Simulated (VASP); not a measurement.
# A VASP study of GaSb (SCAN): structure first, properties next, part 2 of 3

What structure does GaSb take at this level, and what are its properties? The start is a cell from a database of measured crystal structures.

VASP 6.6.1; SCAN; plane waves and PAW (Ga_d, Sb).

Still holding for the runs below: The k-mesh is coarse for a metal.

So far. Step 2 (Relaxing cell and atoms (SCAN)): It ends with forces that vanish by symmetry and a pressure of 0.01 GPa. The volume lies +0.0 % from that of the database's start. Step 3 (Density, ELF and potential (SCAN)): In this run the pressure is 0.01 GPa, small enough to go on. The relaxed cell has a = 6.118 Å (conventional setting).

The database entry behind the starting cell differs from later determinations by our own check (about 0.4 % long), so it need not match the best structure at ambient conditions.

**4. Bands along the symmetry lines (SCAN)**

Levels along the symmetry lines show where the bands peak and cross; KPOINTS_OPT computes them in the converged potential.

INCAR

```
SYSTEM = GaSb
PREC = Accurate
ENCUT = 400
EDIFF = 1E-06
NELM = 100
ISMEAR = 0
SIGMA = 0.05
LREAL = .FALSE.
ALGO = Normal
METAGGA = SCAN
LASPH = .TRUE.
NBANDS = 21
LORBIT = 11
LWAVE = .FALSE.
LCHARG = .FALSE.
KPAR = 2
```

POSCAR

```
GaSb
1.0
    0.0000000000      3.0590000000      3.0590000000
    3.0590000000      0.0000000000      3.0590000000
    3.0590000000      3.0590000000      0.0000000000
Ga Sb
1 1
Direct
    0.0000000000      0.0000000000      0.0000000000
    0.2500000000      0.2500000000      0.2500000000
```

KPOINTS

```
Automatic mesh
0
Gamma
6 6 6
0 0 0
```

KPOINTS_OPT

```
Line mode
16
Line-mode
Reciprocal
  0.00000000   0.00000000   0.00000000 GAMMA
  0.50000000   0.00000000   0.50000000 X

  0.50000000   0.00000000   0.50000000 X
  0.50000000   0.25000000   0.75000000 W

  0.50000000   0.25000000   0.75000000 W
  0.37500000   0.37500000   0.75000000 K

  0.37500000   0.37500000   0.75000000 K
  0.00000000   0.00000000   0.00000000 GAMMA

  0.00000000   0.00000000   0.00000000 GAMMA
  0.50000000   0.50000000   0.50000000 L

  0.50000000   0.50000000   0.50000000 L
  0.62500000   0.25000000   0.62500000 U

  0.62500000   0.25000000   0.62500000 U
  0.50000000   0.25000000   0.75000000 W

  0.50000000   0.25000000   0.75000000 W
  0.50000000   0.50000000   0.50000000 L

  0.50000000   0.50000000   0.50000000 L
  0.37500000   0.37500000   0.75000000 K

  0.62500000   0.25000000   0.62500000 U
  0.50000000   0.00000000   0.50000000 X
```

The projector-augmented-wave data sets are Ga_d and Sb (PBE family, release 64).

Run with:

```bash
> mpirun -np 2 vasp_std
```

Log:

```text
[banner, memory and clock lines left out]
running    2 mpi-ranks, on    1 nodes
 distrk:  each k-point on    1 cores,    2 groups
 distr:  one band on    1 cores,    1 groups

 POSCAR found type information on POSCAR GaSb
 POSCAR found :  2 types and       2 ions
 [... a notice as in an earlier step ...]

 LDA part: xc-table for (None), standard interpolation
 POSCAR, INCAR and KPOINTS ok, starting setup
 FFT: planning ... GRIDC
 FFT: planning ... GRID_SOFT
 FFT: planning ... GRID
 WAVECAR not read
 entering main loop
       N       E                     dE             d eps       ncg     rms          rms(c)
DAV:   1     0.501995334471E+02    0.50200E+02   -0.70702E+03   710   0.905E+02
DAV:   2    -0.454895650459E+02   -0.95689E+02   -0.90927E+02   734   0.271E+02
DAV:   3    -0.553370982565E+02   -0.98475E+01   -0.97848E+01   803   0.622E+01
DAV:   4    -0.555491329188E+02   -0.21203E+00   -0.21196E+00   790   0.998E+00
DAV:   5    -0.555528559006E+02   -0.37230E-02   -0.37229E-02   812   0.128E+00    0.231E+00
DAV:   6    -0.539237114339E+02    0.16291E+01   -0.48428E-01   677   0.769E+00    0.130E+00
DAV:   7    -0.538746569286E+02    0.49055E-01   -0.14713E-01   692   0.330E+00    0.645E-01
DAV:   8    -0.538898609402E+02   -0.15204E-01   -0.33988E-02   782   0.132E+00    0.258E-01
DAV:   9    -0.538910131210E+02   -0.11522E-02   -0.12184E-02   830   0.125E+00    0.762E-02
DAV:  10    -0.538900199182E+02    0.99320E-03   -0.97869E-04   747   0.307E-01    0.336E-02
DAV:  11    -0.538898924318E+02    0.12749E-03   -0.30570E-04   906   0.223E-01    0.109E-02
DAV:  12    -0.538898444525E+02    0.47979E-04   -0.59483E-05   732   0.588E-02    0.656E-03
DAV:  13    -0.538898347823E+02    0.96702E-05   -0.28978E-06   813   0.176E-02    0.494E-03
DAV:  14    -0.538898359011E+02   -0.11188E-05   -0.43412E-06   898   0.246E-02    0.476E-03
DAV:  15    -0.538898382356E+02   -0.23345E-05   -0.70294E-07   609   0.612E-03    0.128E-03
DAV:  16    -0.538898372505E+02    0.98509E-06   -0.66377E-08   391   0.182E-03
   1 F= -.53889837E+02 E0= -.53889641E+02  d E =-.391837E-03
 Start KPOINTS_OPT (optional k-point list driver)
k-point batch [1-16\160]
       N       E                     dE             ncg
DAV:   1     0.258860536672E+02   -0.45119E+04      728
DAV:   2    -0.152983434664E+04   -0.15557E+04      734
DAV:   3    -0.169301332068E+04   -0.16318E+03      783
DAV:   4    -0.169646310695E+04   -0.34498E+01      783
DAV:   5    -0.169652436024E+04   -0.61253E-01      844
DAV:   6    -0.169652660784E+04   -0.22476E-02      953
DAV:   7    -0.169652663517E+04   -0.27325E-04      821
DAV:   8    -0.169652663573E+04   -0.56764E-06      640
[...]
k-point batch [145-160\160]
       N       E                     dE             ncg
DAV:   1    -0.143846656697E+03   -0.85099E+04      721
DAV:   2    -0.166685448911E+04   -0.15230E+04      732
DAV:   3    -0.182781197435E+04   -0.16096E+03      862
DAV:   4    -0.183118672037E+04   -0.33747E+01      834
DAV:   5    -0.183124509517E+04   -0.58375E-01      831
DAV:   6    -0.183124792647E+04   -0.28313E-02      988
DAV:   7    -0.183124793662E+04   -0.10150E-04      848
DAV:   8    -0.183124793670E+04   -0.79064E-07      724
```

Run time: 59 s. Hardware: 2 MPI ranks of Intel Xeon 6975P-C (Granite Rapids), shared host; peak memory 0.32 GiB; 1.9 min of CPU time.

From OUTCAR (step 4):

```text
The static configuration has the point symmetry T_d .

 Found     16 irreducible k-points:

   k-points           NKPTS =     16   k-points in BZ     NKDIM =     16   number of bands    NBANDS=     21

   NELECT =      18.0000    total number of electrons

 E-fermi :   4.7420

 k-point     1 :       0.0000    0.0000    0.0000
  band No.  band energies     occupation
    ...
      6      -7.2534      2.00000
      7       4.7103      1.63062
      8       4.7103      1.63061
      9       4.7106      1.62608
     10       4.7370      1.11269
     11       7.5377      0.00000
     12       7.5377      0.00000
     13       7.5385      0.00000
     14      10.7977      0.00000
     15      13.7003      0.00000
    ...

 k-point     2 :       0.1667    0.0000    0.0000
  band No.  band energies     occupation
    ...
      5     -10.7311      2.00000
      6      -6.9585      2.00000
      7       1.8757      2.00000
      8       4.2792      2.00000
      9       4.2795      2.00000
     10       5.7545      0.00000
     11       8.1133      0.00000
     12       8.1139      0.00000
     13       8.8061      0.00000
     14      12.0500      0.00000
    ...

  Total       -0.0005500     -0.0005500     -0.0005500      0.0000000      0.0000000     -0.0000000
  in kB       -0.0153924     -0.0153924     -0.0153924      0.0000000      0.0000000     -0.0000000
  external PRESSURE =      -0.0153924 kB  Pullay stress =       0.0000000 kB

 POSITION                                       TOTAL-FORCE (eV/Angst)
 -----------------------------------------------------------------------------------
      0.00000      0.00000      0.00000        -0.000000      0.000000      0.000000
      1.52950      1.52950      1.52950         0.000000     -0.000000     -0.000000
 -----------------------------------------------------------------------------------
    total drift:                                0.000137      0.000137      0.000137

  FREE ENERGIE OF THE ION-ELECTRON SYSTEM (eV)
  ---------------------------------------------------
  free  energy   TOTEN  =       -53.8898372505 eV

  energy  without entropy=      -53.8894454138  energy(sigma->0) =      -53.88964133

[... 8 parts as in an earlier step ...]

[... 5 further parts left out ...]
```

Spin-orbit coupling is off here; with elements this heavy it splits and shifts levels by tenths of an eV or more.

Numbers from this step:

```
SCF cycles : 16
bands      : 21
pressure   : -0.001539 GPa
```

Electronic bands along the path, in eV, zero at the Fermi level; # counts the bands kept:

```tsv
point	#1	#2	#3	#4	#5	#6	#7
Γ	-0.03	-0.03	-0.03	-0.01	2.80	2.80	2.80
0.47 of the way	-4.01	-1.67	-1.67	1.37	2.84	5.40	5.40
X	-7.19	-2.74	-2.74	0.94	1.26	8.98	8.98
0.47 of the way	-7.14	-3.14	-3.03	1.88	2.13	7.37	7.43
W	-7.06	-3.53	-3.32	3.84	4.48	4.50	4.90
0.47 of the way	-7.03	-3.70	-2.87	2.48	4.09	5.74	5.83
K	-7.00	-3.81	-2.34	1.44	4.00	6.82	7.03
0.47 of the way	-4.95	-2.72	-0.89	2.02	4.02	4.24	4.99
Γ	-0.03	-0.03	-0.03	-0.01	2.80	2.80	2.80
0.47 of the way	-3.98	-0.72	-0.72	0.85	3.66	3.66	5.10
L	-6.70	-1.26	-1.26	0.39	3.85	3.85	6.69
0.47 of the way	-6.67	-2.95	-1.69	1.75	3.91	4.85	6.81
U	-7.00	-3.81	-2.34	1.44	4.00	6.82	7.03
0.47 of the way	-7.02	-3.73	-2.77	2.26	4.07	5.93	6.01
W	-7.06	-3.53	-3.32	3.84	4.48	4.50	4.90
0.53 of the way	-6.68	-3.16	-1.94	2.25	3.52	5.38	6.76
L	-6.70	-1.26	-1.26	0.39	3.85	3.85	6.69
0.53 of the way	-6.68	-3.19	-1.78	1.79	4.15	5.12	6.52
K	-7.00	-3.81	-2.34	1.44	4.00	6.82	7.03
jump to U	-7.00	-3.81	-2.34	1.44	4.00	6.82	7.03
0.53 of the way	-7.16	-3.17	-2.65	1.16	1.95	8.17	8.36
X	-7.19	-2.74	-2.74	0.94	1.26	8.98	8.98
```

Of the projections kept (Ga, Sb), the largest for each band there; the rest of the weight can lie on other orbitals:

```tsv
point	#1	#2	#3	#4	#5	#6	#7
Γ	Sb 0.70	Sb 0.70	Sb 0.70	Ga 0.58	Ga 0.73	Ga 0.73	Ga 0.73
X	Ga 0.79	Sb 0.59	Sb 0.59	Ga 0.57	Ga 0.60	Ga 0.56	Ga 0.56
W	Ga 0.80	Sb 0.63	Sb 0.55	Sb 0.58	Sb 0.76	Ga 0.70	Ga 0.76
K	Ga 0.77	Sb 0.59	Sb 0.60	Ga 0.58	Sb 0.51	Ga 0.58	Ga 0.55
Γ	Sb 0.70	Sb 0.70	Sb 0.70	Ga 0.58	Ga 0.73	Ga 0.73	Ga 0.73
L	Ga 0.62	Sb 0.62	Sb 0.62	Ga 0.59	Ga 0.61	Ga 0.61	Ga 0.59
```

The electronic bands as a text plot (rows in eV, shown from -7.2 to 6.1 only):

```
    5.8 |    *         *  **      *   *      *     **       *
    5.2 |            **   ****                   * * *     *
    4.7 |   *         *  *  * **     *      ***   *   *     *
    4.1 |  *          ***    *         ******  *** *   * *** *
    3.6 | *          **       ***   ***   **      *********
    3.0 |*  *       *          ******            *  *         *
    2.5 | ** **     *  *                             *
    1.9 |  *   *   *      ******            **  *     *    **  *
    1.4 | * **  ***     **      *          *  **          *  ****
    0.8 |*    ****               * *****               * *      *
    0.3 |                         *     ***             *
   -0.3 |**                   *******
   -0.8 |* *                 *  ** * ***
   -1.4 |   *              **  *        ****          *****
   -1.9 | *  **          **   * *          ****      * * * **
   -2.5 |  *   ***      *    *      *          **   * *   *  ****
   -3.1 |         ******       *            *    *** *     *   **
   -3.6 |   *       *****  **        *       ********       ***
   -4.2 |                **   *
   -4.7 |    *               *        *
   -5.3 |     *                        *
   -5.8 |      *            *
   -6.4 |                  *            **
   -6.9 |       ***********               ***********************
         Γ       X    W  K        Γ      L     U  W     L   K|U X
```

At the points sampled the bands stay 0.03 eV apart, which the smearing bridges, so the run fills both edges in part.

**5. Density of states (SCAN)**

Here the states are counted by energy and projected on the atoms. The mesh is finer than in the run before.

Edit INCAR of step 4 so:

```diff
@@ -5,3 +5,3 @@
 NELM = 100
-ISMEAR = 0
+ISMEAR = -5
 SIGMA = 0.05
@@ -16 +16,2 @@
 KPAR = 2
+NEDOS = 2001
```

POSCAR is that of step 4.

KPOINTS

```
Automatic mesh
0
Gamma
9 9 9
0 0 0
```

Run with:

```bash
> mpirun -np 2 vasp_std
```

Log:

```text
[... set-up lines as in an earlier step ...]
 entering main loop
       N       E                     dE             d eps       ncg     rms          rms(c)
DAV:   1     0.528397541798E+02    0.52840E+02   -0.72484E+03  1546   0.935E+02
DAV:   2    -0.450124232121E+02   -0.97852E+02   -0.92135E+02  1551   0.279E+02
DAV:   3    -0.553553277703E+02   -0.10343E+02   -0.10274E+02  1763   0.635E+01
DAV:   4    -0.555759851173E+02   -0.22066E+00   -0.22057E+00  1734   0.102E+01
DAV:   5    -0.555799018710E+02   -0.39168E-02   -0.39166E-02  1761   0.131E+00    0.230E+00
DAV:   6    -0.539539723503E+02    0.16259E+01   -0.48569E-01  1515   0.768E+00    0.129E+00
DAV:   7    -0.539038534942E+02    0.50119E-01   -0.14528E-01  1555   0.328E+00    0.635E-01
DAV:   8    -0.539187754285E+02   -0.14922E-01   -0.33814E-02  1675   0.132E+00    0.254E-01
DAV:   9    -0.539199451676E+02   -0.11697E-02   -0.11842E-02  1865   0.123E+00    0.751E-02
DAV:  10    -0.539189677069E+02    0.97746E-03   -0.96753E-04  1625   0.298E-01    0.338E-02
DAV:  11    -0.539188421240E+02    0.12558E-03   -0.28198E-04  1940   0.213E-01    0.117E-02
DAV:  12    -0.539187827226E+02    0.59401E-04   -0.64046E-05  1605   0.637E-02    0.618E-03
DAV:  13    -0.539187721705E+02    0.10552E-04   -0.30840E-06  1775   0.148E-02    0.570E-03
DAV:  14    -0.539187708946E+02    0.12759E-05   -0.16142E-06  1467   0.148E-02    0.290E-03
DAV:  15    -0.539187723943E+02   -0.14997E-05   -0.11396E-06  1472   0.924E-03    0.169E-03
DAV:  16    -0.539187708319E+02    0.15624E-05   -0.81112E-08   845   0.212E-03    0.131E-03
DAV:  17    -0.539187709265E+02   -0.94541E-07   -0.16369E-08   850   0.869E-04
   1 F= -.53918771E+02 E0= -.53918771E+02  d E =0.000000E+00
```

It took 29 s on 2 MPI ranks; peak memory 0.33 GiB; 57 s of CPU time.

Parts of OUTCAR (step 5):

```text
   k-points           NKPTS =     35   k-points in BZ     NKDIM =     35   number of bands    NBANDS=     21

   NELECT =      18.0000    total number of electrons

 E-fermi :   4.7172

 k-point     1 :       0.0000    0.0000    0.0000
  band No.  band energies     occupation
    ...
      5     -10.7322      2.00000
      6      -7.2601      2.00000
      7       4.7049      2.00000
      8       4.7049      2.00000
      9       4.7052      2.00000
     10       4.7246      0.00000
     11       7.5315      0.00000
     12       7.5315      0.00000
     13       7.5322      0.00000
     14      10.7978      0.00000
    ...

  Total       -0.0305336     -0.0305336     -0.0305336     -0.0000000      0.0000000     -0.0000000
  in kB       -0.8545163     -0.8545163     -0.8545163     -0.0000000      0.0000000     -0.0000000
  external PRESSURE =      -0.8545163 kB  Pullay stress =       0.0000000 kB

 POSITION                                       TOTAL-FORCE (eV/Angst)
 -----------------------------------------------------------------------------------
      0.00000      0.00000      0.00000        -0.000000     -0.000000     -0.000000
      1.52950      1.52950      1.52950         0.000000      0.000000      0.000000
 -----------------------------------------------------------------------------------
    total drift:                                0.000140      0.000140      0.000140

  FREE ENERGIE OF THE ION-ELECTRON SYSTEM (eV)
  ---------------------------------------------------
  free  energy   TOTEN  =       -53.9187709265 eV

  energy  without entropy=      -53.9187709265  energy(sigma->0) =      -53.91877093

[... 6 parts as in an earlier step ...]

[... 10 further parts left out ...]
```

With tetrahedra the forces and stress of a metal are not exact derivatives of the energy.

This step gave:

- SCF cycles: 17
- irreducible k-points: 35
- free energy (TOTEN): -53.9188 eV
- Fermi energy: 4.717 eV
- pressure: -0.08545 GPa
- DOS at the Fermi level: 0 states/eV/cell

The density of states has structure finer than the step of the table below, so its rows give means over 1 eV, whole bins alone (the curve runs from -12.0 to 7.89 eV). Peaks (eV: height): total -3.6: 2.02, 1.8: 2.16, 3.6: 2.07, 6.2: 2; Sb p -6.6: 0.231, -3.6: 0.444, -2.7: 0.437, 1.8: 0.304; Ga p -3.6: 0.281, -2.7: 0.284, 3.6: 0.381, 6.2: 0.436; Ga s -10.3: 0.145, -6.6: 0.666, 1.8: 0.326; Sb s -9.5: 0.726, -6.5: 0.135, 1.8: 0.119.

States under -12.0 eV and over 7.9 eV are left out. Density of states against energy, zero at the Fermi level; means over each step; values in states/eV/cell:

```tsv
energy (eV)	total	Sb p	Ga p	Ga s	Sb s	Sb d
-11	0.555	0.00391	0.00784	0.0812	0.221	1.5e-4
-10	1.23	0.00730	0.0370	0.105	0.578	5.3e-4
-9	0.129	3.1e-4	0.00563	0.00325	0.0690	3.9e-5
-8	0	0	0	0	0	0
-7	0.764	0.0870	0.0154	0.292	0.0409	0.00317
-6	0.705	0.0842	0.0273	0.218	0.0700	0.00257
-5	0.284	0.0362	0.0146	0.0757	0.0391	0.00116
-4	0.493	0.0986	0.0592	0.0384	0.0237	0.00137
-3	1.39	0.326	0.209	0.0369	0.0214	0.00467
-2	1.54	0.418	0.256	0.0217	0.0125	0.00724
-1	0.770	0.237	0.128	0.00518	0.00300	0.00487
0	0.0641	0.0220	0.00931	5.5e-4	3.1e-4	5.0e-4
1	0.373	0.0444	0.0249	0.0675	0.0294	0.00881
2	1.61	0.217	0.126	0.228	0.0878	0.0439
3	0.904	0.0829	0.168	0.0476	0.0446	0.0355
4	1.59	0.167	0.291	0.0416	0.0378	0.0806
5	1.41	0.177	0.246	0.0276	0.0193	0.0813
6	1.27	0.156	0.260	0.0221	0.0270	0.0688
7	1.00	0.109	0.161	0.0198	0.0179	0.0640
```

The finer mesh and the other smearing move the Fermi level by -0.02 eV from the 6×6×6 run, a small shift, which tests the Fermi level alone. Of the states within 0.3 eV of the Fermi level, the largest shares in the PAW spheres are Sb p 35 % and Ga p 14 %. The rest lies in smaller channels or between the spheres.

(Continued in part 3 of 3.)

[Lines on the potential files, build, host, timing and source positions are cut from VASP's logs without a mark.]

[Logs are printed without paths, hosts, clocks, repeated set-up lines and the standing remarks that a program may print on its own settings, such as how far it seeks lower states.]

[Hosts, paths, dates, database ids (printed as entryN), source tags and the programs' standing remarks are cut or masked in the printed files.]

[A measured line is paired with the nearest computed mode of its activity, which favours agreement.]

[In band tables of VASP the shares of atoms and orbitals are scaled to a sum of 1 inside the atoms' spheres.]
